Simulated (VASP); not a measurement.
# MnNi3 (Pm-3m) in VASP: single point with PBEsol

Aim: the single point of MnNi3 with PBEsol.

Everything below comes from runs of VASP 6.6.1. Logs are shortened: lines on timing, memory, paths and dates and some standing lists are left out, and cuts for length are marked.

**1. The structure**

It takes space group Pm-3m (No. 221, cubic). The conventional cell has a = 3.618 Å, b = 3.618 Å, c = 3.618 Å, α = 90.00°, β = 90.00°, γ = 90.00°. Mn (site symmetry m-3m) has 12 Ni at 2.56 Å as nearest neighbours. Around Ni (site symmetry 4/mmm) lie 4 Mn at 2.56 Å and 8 Ni at 2.56 Å.

**2. Single point, PBEsol, collinear spin, typed start**

INCAR reads:

```
ALGO = Normal
EDIFF = 1E-6
ENCUT = 520
GGA = PS
ISIF = 2
ISMEAR = 0
ISPIN = 2
LASPH = T
LCHARG = F
LMAXMIX = 4
LORBIT = 11
LREAL = F
LWAVE = F
MAGMOM = 3.27 0.59 0.59 0.59
NBANDS = 34
NELM = 150
PREC = Accurate
SIGMA = 0.1
```

KPOINTS reads:

```
k-points
0
Gamma
  12 12 12
```

POSCAR reads:

```
MnNi3
1.0
    3.6175824279      0.0000000000      0.0000000000
    0.0000000000      3.6175824279      0.0000000000
    0.0000000000      0.0000000000      3.6175824279
Mn Ni
1 3
Direct
    0.0000000000      0.0000000000      0.0000000000
    0.0000000000      0.5000000000      0.5000000000
    0.5000000000      0.0000000000      0.5000000000
    0.5000000000      0.5000000000      0.0000000000
```

Potentials or basis: VASP PAW PBE potentials, release 64 (Mn_pv, Ni).

Run with:

```
cat potpaw_PBE.64/Mn_pv/POTCAR potpaw_PBE.64/Ni/POTCAR > POTCAR
mpirun -np 1 vasp_std > vasp.out
```

OUTCAR:

```text
EDIFF = 1E-6
   ENCUT = 520
   GGA = PS
   ISIF = 2
   ISMEAR = 0
   ISPIN = 2
   LASPH = T
   LORBIT = 11
   LREAL = F
   NELM = 150
   PREC = Accurate

 ion  position               nearest neighbor table
   1  0.000  0.000  0.000-   2 2.56   3 2.56   4 2.56   2 2.56   3 2.56   2 2.56   4 2.56   2 2.56
                             3 2.56   4 2.56   3 2.56   4 2.56
   2  0.000  0.500  0.500-   1 2.56   3 2.56   4 2.56   1 2.56   4 2.56   1 2.56   3 2.56   1 2.56
                             3 2.56   4 2.56   4 2.56   3 2.56
   3  0.500  0.000  0.500-   1 2.56   2 2.56   4 2.56   1 2.56   4 2.56   2 2.56   4 2.56   4 2.56
                             1 2.56   2 2.56   1 2.56   2 2.56
   4  0.500  0.500  0.000-   1 2.56   2 2.56   3 2.56   2 2.56   3 2.56   1 2.56   3 2.56   3 2.56
                             1 2.56   2 2.56   2 2.56   1 2.56

  LATTYP: Found a simple cubic cell.
 ALAT       =     3.6175824279

  Lattice vectors:

 A1 = (   3.6175824279,   0.0000000000,   0.0000000000)
 A2 = (   0.0000000000,   3.6175824279,   0.0000000000)
 A3 = (   0.0000000000,   0.0000000000,   3.6175824279)

Analysis of symmetry for initial positions (statically):
=====================================================================
 Subroutine PRICEL returns:
 Original cell was already a primitive cell.

 Routine SETGRP: Setting up the symmetry group for a
 simple cubic supercell.

 Subroutine GETGRP returns: Found 48 space group operations
 (whereof 48 operations were pure point group operations)
 out of a pool of 48 trial point group operations.

The static configuration has the point symmetry O_h .

Analysis of symmetry for dynamics (positions and initial velocities):
=====================================================================
 Subroutine PRICEL returns:
 Original cell was already a primitive cell.

 Routine SETGRP: Setting up the symmetry group for a
 simple cubic supercell.

 Subroutine GETGRP returns: Found 48 space group operations
 (whereof 48 operations were pure point group operations)
 out of a pool of 48 trial point group operations.

The dynamic configuration has the point symmetry O_h .

Analysis of structural, dynamic, and magnetic symmetry:
=====================================================================
 Subroutine PRICEL returns:
 Original cell was already a primitive cell.

 Routine SETGRP: Setting up the symmetry group for a
 simple cubic supercell.

 Subroutine GETGRP returns: Found 48 space group operations
 (whereof 48 operations were pure point group operations)
 out of a pool of 48 trial point group operations.

The overall configuration has the point symmetry O_h .

 Subroutine INISYM returns: Found 48 space group operations
 (whereof 48 operations are pure point group operations),
 and found     1 'primitive' translations

----------------------------------------------------------------------------------------

                                     Primitive cell

  volume of cell :      47.3429

  direct lattice vectors                    reciprocal lattice vectors
     3.617582428  0.000000000  0.000000000     0.276427703  0.000000000  0.000000000
     0.000000000  3.617582428  0.000000000     0.000000000  0.276427703  0.000000000
     0.000000000  0.000000000  3.617582428     0.000000000  0.000000000  0.276427703

  length of vectors
     3.617582428  3.617582428  3.617582428     0.276427703  0.276427703  0.276427703

  position of ions in fractional coordinates (direct lattice)
     0.000000000  0.000000000  0.000000000
     0.000000000  0.500000000  0.500000000
     0.500000000  0.000000000  0.500000000
     0.500000000  0.500000000  0.000000000

  ion indices of the primitive-cell ions
   primitive index   ion index
                 1           1
                 2           2
                 3           3
                 4           4

----------------------------------------------------------------------------------------

 KPOINTS: k-points

Automatic generation of k-mesh.
 Grid dimensions read from file:
 generate k-points for:   12   12   12

 Generating k-lattice:

  Cartesian coordinates                     Fractional coordinates (reciprocal lattice)
     0.023035642  0.000000000  0.000000000     0.083333333  0.000000000  0.000000000
     0.000000000  0.023035642  0.000000000     0.000000000  0.083333333  0.000000000
     0.000000000  0.000000000  0.023035642     0.000000000  0.000000000  0.083333333

  Length of vectors
     0.023035642  0.023035642  0.023035642

  Shift w.r.t. Gamma in fractional coordinates (k-lattice)
     0.000000000  0.000000000  0.000000000

 Subroutine IBZKPT returns following result:
 ===========================================

 Found     84 irreducible k-points:

 Following reciprocal coordinates:
            Coordinates               Weight
  0.000000  0.000000  0.000000      1.000000
  0.083333  0.000000  0.000000      6.000000
  0.166667  0.000000  0.000000      6.000000
  0.250000  0.000000  0.000000      6.000000
  0.333333  0.000000  0.000000      6.000000
  0.416667  0.000000  0.000000      6.000000
[... 16 lines left out ...]
  0.333333  0.333333  0.000000     12.000000
  0.416667  0.333333  0.000000     24.000000
 [... further k-points ...]
   k-points           NKPTS =     84   k-points in BZ     NKDIM =     84   number of bands    NBANDS=     34
   number of dos      NEDOS =    301   number of ions     NIONS =      4
   total plane-waves  NPLWV =  21952
   dimension x,y,z NGX =    28 NGY =   28 NGZ =   28
   dimension x,y,z NGXF=    56 NGYF=   56 NGZF=   56
   ions per type =               1   3
   NGX,Y,Z   is equivalent  to a cutoff of  12.87, 12.87, 12.87 a.u.
   NGXF,Y,Z  is equivalent  to a cutoff of  25.73, 25.73, 25.73 a.u.
 SYSTEM =  unknown system
   PREC   = accura    normal or accurate (medium, high low for compatibility)
   ISTART =      0    job   : 0-new  1-cont  2-samecut
   ICHARG =      2    charge: 1-file 2-atom 10-const
   ISPIN  =      2    spin polarized calculation?
   LNONCOLLINEAR =      F non collinear calculations
   LSORBIT =      F    spin-orbit coupling
   LASPH  =      T    aspherical Exc in radial PAW
   ENCUT  =  520.0 eV  38.22 Ry    6.18 a.u.   6.73  6.73  6.73*2*pi/ulx,y,z
   NELM   =    150;   NELMIN=  2; NELMDL= -5     # of ELM steps
   EDIFF  = 0.1E-05   stopping-criterion for ELM
   LREAL  =      F    real-space projection
   EDIFFG = 0.1E-04   stopping-criterion for IOM
   NSW    =      0    number of steps for IOM
   IBRION =     -1    ionic relax: 0-MD 1-quasi-New 2-CG
   NFREE  =      0    steps in history (QN), initial steepest desc. (CG)
   ISIF   =      2    stress and relaxation
   ISYM   =      2    0-nonsym 1-usesym 2-fastsym
   POTIM  = 0.5000    time-step for ionic-motion
   TEBEG  =    0.0;   TEEND  =   0.0 temperature during run
   PSTRESS=    0.0 pullay stress
   NELECT =      43.0000    total number of electrons
   NUPDOWN=      -1.0000    fix difference up-down
   EMIN   =  10.00;   EMAX   =-10.00  energy-range for DOS
   EFERMI =   0.00;   METHOD = LEGACY
   ISMEAR =     0;   SIGMA  =   0.10  broadening in eV -4-tet -1-fermi 0-gaus
   EFERMI_NEDOS =   21; number of points for ismear=-14 and -15
   IALGO  =     38    algorithm
   IMIX   =      4    mixing-type and parameters
     AMIX     =   0.40;   BMIX     =  1.00
     AMIX_MAG =   1.60;   BMIX_MAG =  1.00
  volume/ion in A,a.u.               =      11.84        79.87
  Fermi-wavevector in a.u.,A,eV,Ry     =   1.585426  2.996020 34.199257  2.513574
  Thomas-Fermi vector in A             =   2.684892
   LORBIT       =     11    0 simple, 1 ext, 2 COOP (PROOUT), +10 PAW based schemes
   GGA     = PS    functional components
   LHFCALC =     F    Hartree Fock is set to
   AEXX    =    0.0000 exact exchange contribution
   IVDW    =     0    specifies the selected vdW correction
   LEPSILON=     F    determine dielectric tensor
   LRPA    =     F    only Hartree local field effects (RPA)
 spin polarized calculation
 Gauss-broadening in eV      SIGMA  =   0.10
  energy-cutoff  :      520.00
  volume of cell :       47.34
 maximum number of plane-waves:      1328
 NGX is ok and might be reduce to    28
   NGX = 13   NGY = 13   NGZ = 13

 number of electron      43.0000040 magnetization       4.9791756

 Free energy of the ion-electron system (eV)
  ---------------------------------------------------
  ext. energy  EPLUGINS =         0.00000000
  ---------------------------------------------------
  free energy    TOTEN  =       -28.23802349 eV

  energy without entropy =      -28.22021591  energy(sigma->0) =      -28.22911970

 E-fermi :   8.3282     XC(G=0): -13.0828

 val. band max:        8.3272207435   @ k =   0.1667   0.0833   0.0833
 cond. band min:       8.3403083801   @ k =   0.1667   0.0833   0.0000
 fundamental gap:      0.0130876366
 Fermi energy:         8.3281518780

 spin component 1

 k-point     1 :       0.0000    0.0000    0.0000
  band No.  band energies     occupation
      1     -40.8012      1.00000
      2     -40.8012      1.00000
      3     -40.8012      1.00000
      4      -0.1307      1.00000
      5       3.7750      1.00000
      6       3.7750      1.00000
[... 853 lines left out ...]
     32      20.7758      0.00000
     33      21.7305      0.00000

 [... further k-points ...]

 spin component 2

 k-point     1 :       0.0000    0.0000    0.0000
  band No.  band energies     occupation
      1     -37.2723      1.00000
      2     -37.2723      1.00000
      3     -37.2723      1.00000
      4       0.0279      1.00000
      5       4.6432      1.00000
      6       4.7076      1.00000
[... 853 lines left out ...]
     32      21.2555      0.00000
     33      22.1868      0.00000

 [... further k-points ...]

 [bands above 33 left out]

------------------------ aborting loop because EDIFF is reached ----------------------------------------

  FORCE on cell =-STRESS in cart. coord.  units (eV):
  Direction    XX          YY          ZZ          XY          YZ          ZX
  --------------------------------------------------------------------------------------
  -------------------------------------------------------------------------------------
  Total       -4.4500685     -4.4500685     -4.4500685     -0.0000000     -0.0000000      0.0000000
  in kB     -150.5989587   -150.5989587   -150.5989587     -0.0000000     -0.0000000      0.0000000
  external PRESSURE =    -150.5989587 kB  Pullay stress =       0.0000000 kB

 VOLUME and BASIS-vectors are now :
 -----------------------------------------------------------------------------
  energy-cutoff  :      520.00
  volume of cell :       47.34
      direct lattice vectors                 reciprocal lattice vectors
     3.617582428  0.000000000  0.000000000     0.276427703  0.000000000  0.000000000
     0.000000000  3.617582428  0.000000000     0.000000000  0.276427703  0.000000000
     0.000000000  0.000000000  3.617582428     0.000000000  0.000000000  0.276427703

 POSITION                                       TOTAL-FORCE (eV/Angst)
 -----------------------------------------------------------------------------------
      0.00000      0.00000      0.00000         0.000000      0.000000      0.000000
      0.00000      1.80879      1.80879         0.000000      0.000000      0.000000
      1.80879      0.00000      1.80879         0.000000      0.000000      0.000000
      1.80879      1.80879      0.00000         0.000000      0.000000      0.000000
 -----------------------------------------------------------------------------------
    total drift:                                0.000000      0.000000      0.000000

  FREE ENERGIE OF THE ION-ELECTRON SYSTEM (eV)
  ---------------------------------------------------
  free  energy   TOTEN  =       -28.2380234915 eV

  energy  without entropy=      -28.2202159138  energy(sigma->0) =      -28.22911970

 total charge

# of ion       s       p       d       tot
------------------------------------------
    1        0.349   6.276   4.989  11.614
    2        0.489   0.467   8.304   9.260
    3        0.489   0.467   8.304   9.260
    4        0.489   0.467   8.304   9.260
--------------------------------------------------
tot          1.816   7.678  29.900  39.394

 magnetization (x)

# of ion       s       p       d       tot
------------------------------------------
    1        0.015   0.016   3.299   3.330
    2       -0.020  -0.030   0.590   0.540
    3       -0.020  -0.030   0.590   0.540
    4       -0.020  -0.030   0.590   0.540
--------------------------------------------------
tot         -0.046  -0.073   5.069   4.949
```

Run time: 8.6 min. Hardware: 1 thread of AMD EPYC 7R13, shared host; peak memory 0.29 GiB.

Results:

```yaml
Free_energy: -28.2380 eV
Pressure: -15.1 GPa
Band_gap_on_the_k_mesh: none (metal or under the smearing width)
Net_moment: 4.98 μB per cell
Site_moments: Mn +3.33; Ni +0.54 μB
Valence_electrons_inside_the_program's_atomic_spheres: Mn 11.61; Ni 9.26
```

Caveat: so large a pressure means that the cell lies far from this level's equilibrium, or that cutoff or potentials fall short; the potentials were made for another functional, which shifts forces and pressure.
